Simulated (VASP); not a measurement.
# LiPb (P4/mmm) in VASP: further runs

The runs below take LiPb through single point, with LDA.

Program: VASP 6.6.1. These are calculated values, not measurements. Logs are shortened: lines on timing, memory, paths and dates and some standing lists are left out, and cuts for length are marked.

## 1. The cell of the first run

Symmetry: P4/mmm, No. 123, tetragonal system. The conventional cell has a = 3.718 Å, b = 3.718 Å, c = 3.160 Å, α = 90.00°, β = 90.00°, γ = 90.00°. Within 4.0 Å of Li (site symmetry 4/mmm) lie 8 Pb at 3.07 Å and 6 Li at 3.16 to 3.72 Å. Pb (site symmetry 4/mmm) has 8 Li at 3.07 Å and 6 Pb at 3.16 to 3.72 Å within 4.0 Å.

## 2. Single point, LDA

INCAR

```
SYSTEM = LiPb
PREC     = Accurate       ! precision mode
ENCUT    = 520            ! plane-wave cutoff, eV
EDIFF    = 1E-6           ! SCF threshold, eV
ISMEAR   = 0              ! smearing method
SIGMA    = 0.15           ! smearing width, eV
LREAL    = .FALSE.        ! projectors in reciprocal space
LASPH    = .TRUE.         ! aspherical terms in the spheres
NELM     = 60             ! most SCF steps
ALGO     = Fast           ! electronic algorithm
ISIF     = 2              ! what is computed and relaxed
LWAVE    = .FALSE.        ! write WAVECAR
LCHARG   = .FALSE.        ! write CHGCAR
NBANDS   = 16             ! bands
```

KPOINTS

```
regular mesh
0
G
  16 16 16
  0 0 0
```

POSCAR

```
LiPb
1.0
    3.7180598501      0.0000000000      0.0000000000
    0.0000000000      3.7180598501      0.0000000000
    0.0000000000      0.0000000000      3.1603508726
Li Pb
1 1
Direct
    0.5000000000      0.5000000000      0.5000000000
    0.0000000000      0.0000000000      0.0000000000
```

Potentials or basis: VASP PAW LDA potentials, release 64 (Li_sv, Pb_d).

Started as:

```sh
> cat potpaw_LDA.64/Li_sv/POTCAR potpaw_LDA.64/Pb_d/POTCAR > POTCAR
> mpirun -np 1 vasp_std > vasp.out
```

OUTCAR:

```text
SYSTEM = LiPb
   PREC = Accurate
   ENCUT = 520
   EDIFF = 1E-6
   ISMEAR = 0
   LREAL = .FALSE.
   LASPH = .TRUE.
   NELM = 60
   ISIF = 2

 ion  position               nearest neighbor table
   1  0.500  0.500  0.500-   2 3.07   2 3.07   2 3.07   2 3.07   2 3.07   2 3.07   2 3.07   2 3.07

   2  0.000  0.000  0.000-   1 3.07   1 3.07   1 3.07   1 3.07   1 3.07   1 3.07   1 3.07   1 3.07

  LATTYP: Found a simple tetragonal cell.
 ALAT       =     3.7180598501
 C/A-ratio  =     0.8500000000

  Lattice vectors:

 A1 = (   3.7180598501,   0.0000000000,   0.0000000000)
 A2 = (   0.0000000000,   3.7180598501,   0.0000000000)
 A3 = (   0.0000000000,   0.0000000000,   3.1603508726)

Analysis of symmetry for initial positions (statically):
=====================================================================
 Subroutine PRICEL returns:
 Original cell was already a primitive cell.

 Routine SETGRP: Setting up the symmetry group for a
 simple tetragonal supercell.

 Subroutine GETGRP returns: Found 16 space group operations
 (whereof 16 operations were pure point group operations)
 out of a pool of 16 trial point group operations.

The static configuration has the point symmetry D_4h.

Analysis of symmetry for dynamics (positions and initial velocities):
=====================================================================
 Subroutine PRICEL returns:
 Original cell was already a primitive cell.

 Routine SETGRP: Setting up the symmetry group for a
 simple tetragonal supercell.

 Subroutine GETGRP returns: Found 16 space group operations
 (whereof 16 operations were pure point group operations)
 out of a pool of 16 trial point group operations.

The dynamic configuration has the point symmetry D_4h.

 Subroutine INISYM returns: Found 16 space group operations
 (whereof 16 operations are pure point group operations),
 and found     1 'primitive' translations

----------------------------------------------------------------------------------------

                                     Primitive cell

  volume of cell :      43.6886

  direct lattice vectors                    reciprocal lattice vectors
     3.718059850  0.000000000  0.000000000     0.268957478  0.000000000  0.000000000
     0.000000000  3.718059850  0.000000000     0.000000000  0.268957478  0.000000000
     0.000000000  0.000000000  3.160350873     0.000000000  0.000000000  0.316420562

  length of vectors
     3.718059850  3.718059850  3.160350873     0.268957478  0.268957478  0.316420562

  position of ions in fractional coordinates (direct lattice)
     0.500000000  0.500000000  0.500000000
     0.000000000  0.000000000  0.000000000

  ion indices of the primitive-cell ions
   primitive index   ion index
                 1           1
                 2           2

----------------------------------------------------------------------------------------

 KPOINTS: regular mesh

Automatic generation of k-mesh.
 Grid dimensions read from file:
 generate k-points for:   16   16   16

 Generating k-lattice:

  Cartesian coordinates                     Fractional coordinates (reciprocal lattice)
     0.016809842  0.000000000  0.000000000     0.062500000  0.000000000  0.000000000
     0.000000000  0.016809842  0.000000000     0.000000000  0.062500000  0.000000000
     0.000000000  0.000000000  0.019776285     0.000000000  0.000000000  0.062500000

  Length of vectors
     0.016809842  0.016809842  0.019776285

  Shift w.r.t. Gamma in fractional coordinates (k-lattice)
     0.000000000  0.000000000  0.000000000

 Subroutine IBZKPT returns following result:
 ===========================================

 Found    405 irreducible k-points:

 Following reciprocal coordinates:
            Coordinates               Weight
  0.000000  0.000000  0.000000      1.000000
  0.062500  0.000000  0.000000      4.000000
  0.125000  0.000000  0.000000      4.000000
  0.187500  0.000000  0.000000      4.000000
  0.250000  0.000000  0.000000      4.000000
  0.312500  0.000000  0.000000      4.000000
[... 16 lines left out ...]
  0.437500  0.125000  0.000000      8.000000
  0.500000  0.125000  0.000000      4.000000
 [... further k-points ...]
   k-points           NKPTS =    405   k-points in BZ     NKDIM =    405   number of bands    NBANDS=     16
   number of dos      NEDOS =    301   number of ions     NIONS =      2
   total plane-waves  NPLWV =  18816
   dimension x,y,z NGX =    28 NGY =   28 NGZ =   24
   dimension x,y,z NGXF=    56 NGYF=   56 NGZF=   48
   ions per type =               1   1
   NGX,Y,Z   is equivalent  to a cutoff of  12.52, 12.52, 12.62 a.u.
   NGXF,Y,Z  is equivalent  to a cutoff of  25.04, 25.04, 25.25 a.u.
 SYSTEM =  LiPb
   PREC   = accura    normal or accurate (medium, high low for compatibility)
   ISTART =      0    job   : 0-new  1-cont  2-samecut
   ICHARG =      2    charge: 1-file 2-atom 10-const
   ISPIN  =      1    spin polarized calculation?
   LNONCOLLINEAR =      F non collinear calculations
   LSORBIT =      F    spin-orbit coupling
   LASPH  =      T    aspherical Exc in radial PAW
   ENCUT  =  520.0 eV  38.22 Ry    6.18 a.u.   6.91  6.91  5.88*2*pi/ulx,y,z
   NELM   =     60;   NELMIN=  2; NELMDL= -5     # of ELM steps
   EDIFF  = 0.1E-05   stopping-criterion for ELM
   LREAL  =      F    real-space projection
   EDIFFG = 0.1E-04   stopping-criterion for IOM
   NSW    =      0    number of steps for IOM
   IBRION =     -1    ionic relax: 0-MD 1-quasi-New 2-CG
   NFREE  =      0    steps in history (QN), initial steepest desc. (CG)
   ISIF   =      2    stress and relaxation
   ISYM   =      2    0-nonsym 1-usesym 2-fastsym
   POTIM  = 0.5000    time-step for ionic-motion
   TEBEG  =    0.0;   TEEND  =   0.0 temperature during run
   PSTRESS=    0.0 pullay stress
   NELECT =      17.0000    total number of electrons
   NUPDOWN=      -1.0000    fix difference up-down
   EMIN   =  10.00;   EMAX   =-10.00  energy-range for DOS
   EFERMI =   0.00;   METHOD = LEGACY
   ISMEAR =     0;   SIGMA  =   0.15  broadening in eV -4-tet -1-fermi 0-gaus
   EFERMI_NEDOS =   21; number of points for ismear=-14 and -15
   IALGO  =     68    algorithm
   IMIX   =      4    mixing-type and parameters
     AMIX     =   0.40;   BMIX     =  1.00
     AMIX_MAG =   1.60;   BMIX_MAG =  1.00
  volume/ion in A,a.u.               =      21.84       147.41
  Fermi-wavevector in a.u.,A,eV,Ry     =   1.195185  2.258572 19.435475  1.428467
  Thomas-Fermi vector in A             =   2.331157
   LORBIT       =      0    0 simple, 1 ext, 2 COOP (PROOUT), +10 PAW based schemes
   GGA     = CA    functional components
   LHFCALC =     F    Hartree Fock is set to
   AEXX    =    0.0000 exact exchange contribution
   IVDW    =     0    specifies the selected vdW correction
   LEPSILON=     F    determine dielectric tensor
   LRPA    =     F    only Hartree local field effects (RPA)
 non-spin polarized calculation
 RMM-DIIS sequential band-by-band and
 Gauss-broadening in eV      SIGMA  =   0.15
  energy-cutoff  :      520.00
  volume of cell :       43.69
 maximum number of plane-waves:      1198
 NGX is ok and might be reduce to    28
   NGX = 13   NGY = 13   NGZ = 11

 number of electron      16.9999991 magnetization

 Free energy of the ion-electron system (eV)
  ---------------------------------------------------
  ext. energy  EPLUGINS =         0.00000000
  ---------------------------------------------------
  free energy    TOTEN  =        -6.88059515 eV

  energy without entropy =       -6.87226659  energy(sigma->0) =       -6.87643087

 E-fermi :   5.4869     XC(G=0):  -9.7401

 val. band max:        5.4854248391   @ k =   0.3750   0.2500   0.3125
 cond. band min:       5.4925136011   @ k =   0.1250   0.0000   0.2500
 fundamental gap:      0.0070887620
 Fermi energy:         5.4868615330

 k-point     1 :       0.0000    0.0000    0.0000
  band No.  band energies     occupation
      1     -40.2175      2.00000
      2     -11.5788      2.00000
      3     -11.3068      2.00000
      4     -11.1607      2.00000
      5     -11.0755      2.00000
      6     -11.0755      2.00000
[... 8 lines left out ...]
     15      16.9094      0.00000
     16      19.4775      0.00000

 k-point     2 :       0.0625    0.0000    0.0000
  band No.  band energies     occupation
      1     -40.2175      2.00000
      2     -11.5776      2.00000
      3     -11.3024      2.00000
      4     -11.1628      2.00000
      5     -11.0770      2.00000
      6     -11.0754      2.00000
[... 8 lines left out ...]
     15      16.8114      0.00000
     16      19.3091      0.00000

 k-point     3 :       0.1250    0.0000    0.0000
  band No.  band energies     occupation
      1     -40.2174      2.00000
      2     -11.5743      2.00000
      3     -11.2899      2.00000
      4     -11.1686      2.00000
      5     -11.0813      2.00000
      6     -11.0750      2.00000
[... 8 lines left out ...]
     15      16.5807      0.00000
     16      18.8200      0.00000

 k-point     4 :       0.1875    0.0000    0.0000
  band No.  band energies     occupation
      1     -40.2172      2.00000
      2     -11.5697      2.00000
      3     -11.2709      2.00000
      4     -11.1772      2.00000
      5     -11.0878      2.00000
      6     -11.0744      2.00000
[... 8 lines left out ...]
     15      16.3479      0.00000
     16      18.1119      0.00000
[... 324 lines left out ...]
 k-point    22 :       0.3750    0.1250    0.0000
  band No.  band energies     occupation
      1     -40.2168      2.00000
      2     -11.5511      2.00000
      3     -11.2154      2.00000
      4     -11.1879      2.00000
      5     -11.1088      2.00000
      6     -11.0782      2.00000
[... 8 lines left out ...]
     15      16.3883      0.00000
     16      17.4440      0.00000

 k-point    23 :       0.4375    0.1250    0.0000
  band No.  band energies     occupation
      1     -40.2167      2.00000
      2     -11.5487      2.00000
      3     -11.2213      2.00000
      4     -11.1746      2.00000
      5     -11.1131      2.00000
      6     -11.0778      2.00000
[... 8 lines left out ...]
     15      16.5213      0.00000
     16      17.1222      0.00000

 k-point    24 :       0.5000    0.1250    0.0000
  band No.  band energies     occupation
      1     -40.2166      2.00000
      2     -11.5478      2.00000
      3     -11.2233      2.00000
      4     -11.1699      2.00000
      5     -11.1146      2.00000
      6     -11.0776      2.00000
[... 8 lines left out ...]
     15      16.7682      0.00000
     16      16.7882      0.00000

 [... further k-points ...]

------------------------ aborting loop because EDIFF is reached ----------------------------------------

  FORCE on cell =-STRESS in cart. coord.  units (eV):
  Direction    XX          YY          ZZ          XY          YZ          ZX
  --------------------------------------------------------------------------------------
  -------------------------------------------------------------------------------------
  Total       -0.8326732     -0.8326732      0.7920552      0.0000000     -0.0000000     -0.0000000
  in kB      -30.5363507    -30.5363507     29.0467772      0.0000000     -0.0000000     -0.0000000
  external PRESSURE =     -10.6753081 kB  Pullay stress =       0.0000000 kB

 VOLUME and BASIS-vectors are now :
 -----------------------------------------------------------------------------
  energy-cutoff  :      520.00
  volume of cell :       43.69
      direct lattice vectors                 reciprocal lattice vectors
     3.718059850  0.000000000  0.000000000     0.268957478  0.000000000  0.000000000
     0.000000000  3.718059850  0.000000000     0.000000000  0.268957478  0.000000000
     0.000000000  0.000000000  3.160350873     0.000000000  0.000000000  0.316420562

 POSITION                                       TOTAL-FORCE (eV/Angst)
 -----------------------------------------------------------------------------------
      1.85903      1.85903      1.58018         0.000000      0.000000      0.000000
      0.00000      0.00000      0.00000         0.000000      0.000000      0.000000
 -----------------------------------------------------------------------------------
    total drift:                               -0.000000      0.000000      0.000000

  FREE ENERGIE OF THE ION-ELECTRON SYSTEM (eV)
  ---------------------------------------------------
  free  energy   TOTEN  =        -6.8805951535 eV

  energy  without entropy=       -6.8722665873  energy(sigma->0) =       -6.87643087
```

Wall time 1.8 min (1 thread of Intel Xeon 6975P-C (Granite Rapids), shared host); peak memory 0.34 GiB.

Results:

```
Free energy            : -6.8806 eV
Band gap on the k mesh : zero (an odd number of electrons rules out a gap without spin polarisation)
```

Levels at points of the mesh, in eV from the Fermi level:
```csv
k point,band 5,band 6,band 7,band 8,band 9,band 10,band 11,band 12,band 13,band 14
"(0.00, 0.00, 0.00)",-16.56,-16.56,-10.68,1.09,1.09,4.45,5.01,5.58,9.20,11.42
"(0.50, 0.00, 0.00)",-16.60,-16.56,-9.56,-4.06,3.02,5.55,6.02,7.07,7.73,9.48
"(0.50, 0.50, 0.00)",-16.60,-16.55,-8.28,-3.16,-3.16,1.84,8.57,10.24,11.16,11.16
"(0.00, 0.00, 0.50)",-16.62,-16.48,-8.05,-3.95,4.32,4.32,5.10,6.91,6.91,7.95
"(0.50, 0.00, 0.50)",-16.67,-16.39,-6.72,-3.06,-2.12,2.73,5.82,7.72,7.83,8.31
"(0.50, 0.50, 0.50)",-16.53,-16.36,-5.54,-1.51,-0.06,-0.06,2.37,2.77,2.77,6.34
```

Caveat: the cutoff is under 1.25 times the usual one of these potentials, so pressure, stress and relaxed cells hold a basis-set (Pulay) error; spin-orbit coupling is left out, which moves the levels of the heavy elements.

## 3. Single point, LDA

INCAR

```
SYSTEM = LiPb
PREC = Accurate ; ENCUT = 520
EDIFF = 1E-7 ; ISMEAR = 0
SIGMA = 0.15 ; LREAL = .False.
LASPH = .True. ; NELM = 100
ALGO = Fast ; ISIF = 2
LWAVE = .False. ; LCHARG = .False.
NBANDS = 16
```

KPOINTS

```
regular mesh
0
Gamma
  16 16 16
  0 0 0
```

POSCAR

```
LiPb
1.0
    3.3143288937      0.0000000000      0.0000000000
    0.0000000000      3.3143288937      0.0000000000
    0.0000000000      0.0000000000      3.9771946725
Li Pb
1 1
Direct
    0.5000000000      0.5000000000      0.5000000000
    0.0000000000      0.0000000000      0.0000000000
```

Potentials or basis: VASP PAW LDA potentials, release 64 (Li_sv, Pb_d).

Started as:

```sh
> cat potpaw_LDA.64/Li_sv/POTCAR potpaw_LDA.64/Pb_d/POTCAR > POTCAR
> mpirun -np 1 vasp_std > vasp.out
```

Run time: 3.4 min. Hardware: 1 thread of Intel Xeon 6975P-C (Granite Rapids), shared host; peak memory 0.35 GiB.

Results (log left out):

```
Free energy            : -6.9192 eV
Band gap on the k mesh : zero (an odd number of electrons rules out a gap without spin polarisation)
```

Levels at points of the mesh, in eV from the Fermi level:
| k point | band 4 | band 5 | band 6 | band 7 | band 8 | band 9 | band 10 | band 11 | band 12 | band 13 |
| --- | --- | --- | --- | --- | --- | --- | --- | --- | --- | --- |
| (0.00, 0.00, 0.00) | -16.57 | -16.57 | -16.51 | -10.67 | -0.07 | 3.66 | 3.73 | 3.73 | 7.82 | 7.95 |
| (0.50, 0.00, 0.00) | -16.65 | -16.55 | -16.52 | -8.57 | -3.97 | 2.71 | 4.69 | 5.52 | 6.59 | 7.12 |
| (0.50, 0.50, 0.00) | -16.70 | -16.56 | -16.34 | -6.28 | -2.35 | -2.35 | 2.99 | 5.07 | 6.95 | 7.11 |
| (0.00, 0.00, 0.50) | -16.59 | -16.59 | -16.51 | -9.93 | -4.05 | 5.32 | 5.32 | 7.22 | 8.15 | 8.15 |
| (0.50, 0.00, 0.50) | -16.64 | -16.57 | -16.45 | -7.66 | -3.39 | -2.47 | 2.21 | 7.70 | 9.50 | 9.74 |
| (0.50, 0.50, 0.50) | -16.74 | -16.47 | -16.34 | -5.49 | -0.97 | -0.97 | 0.45 | 2.61 | 2.61 | 2.87 |

Caveat: the cutoff is under 1.25 times the usual one of these potentials, so pressure, stress and relaxed cells hold a basis-set (Pulay) error; spin-orbit coupling is left out, which moves the levels of the heavy elements.
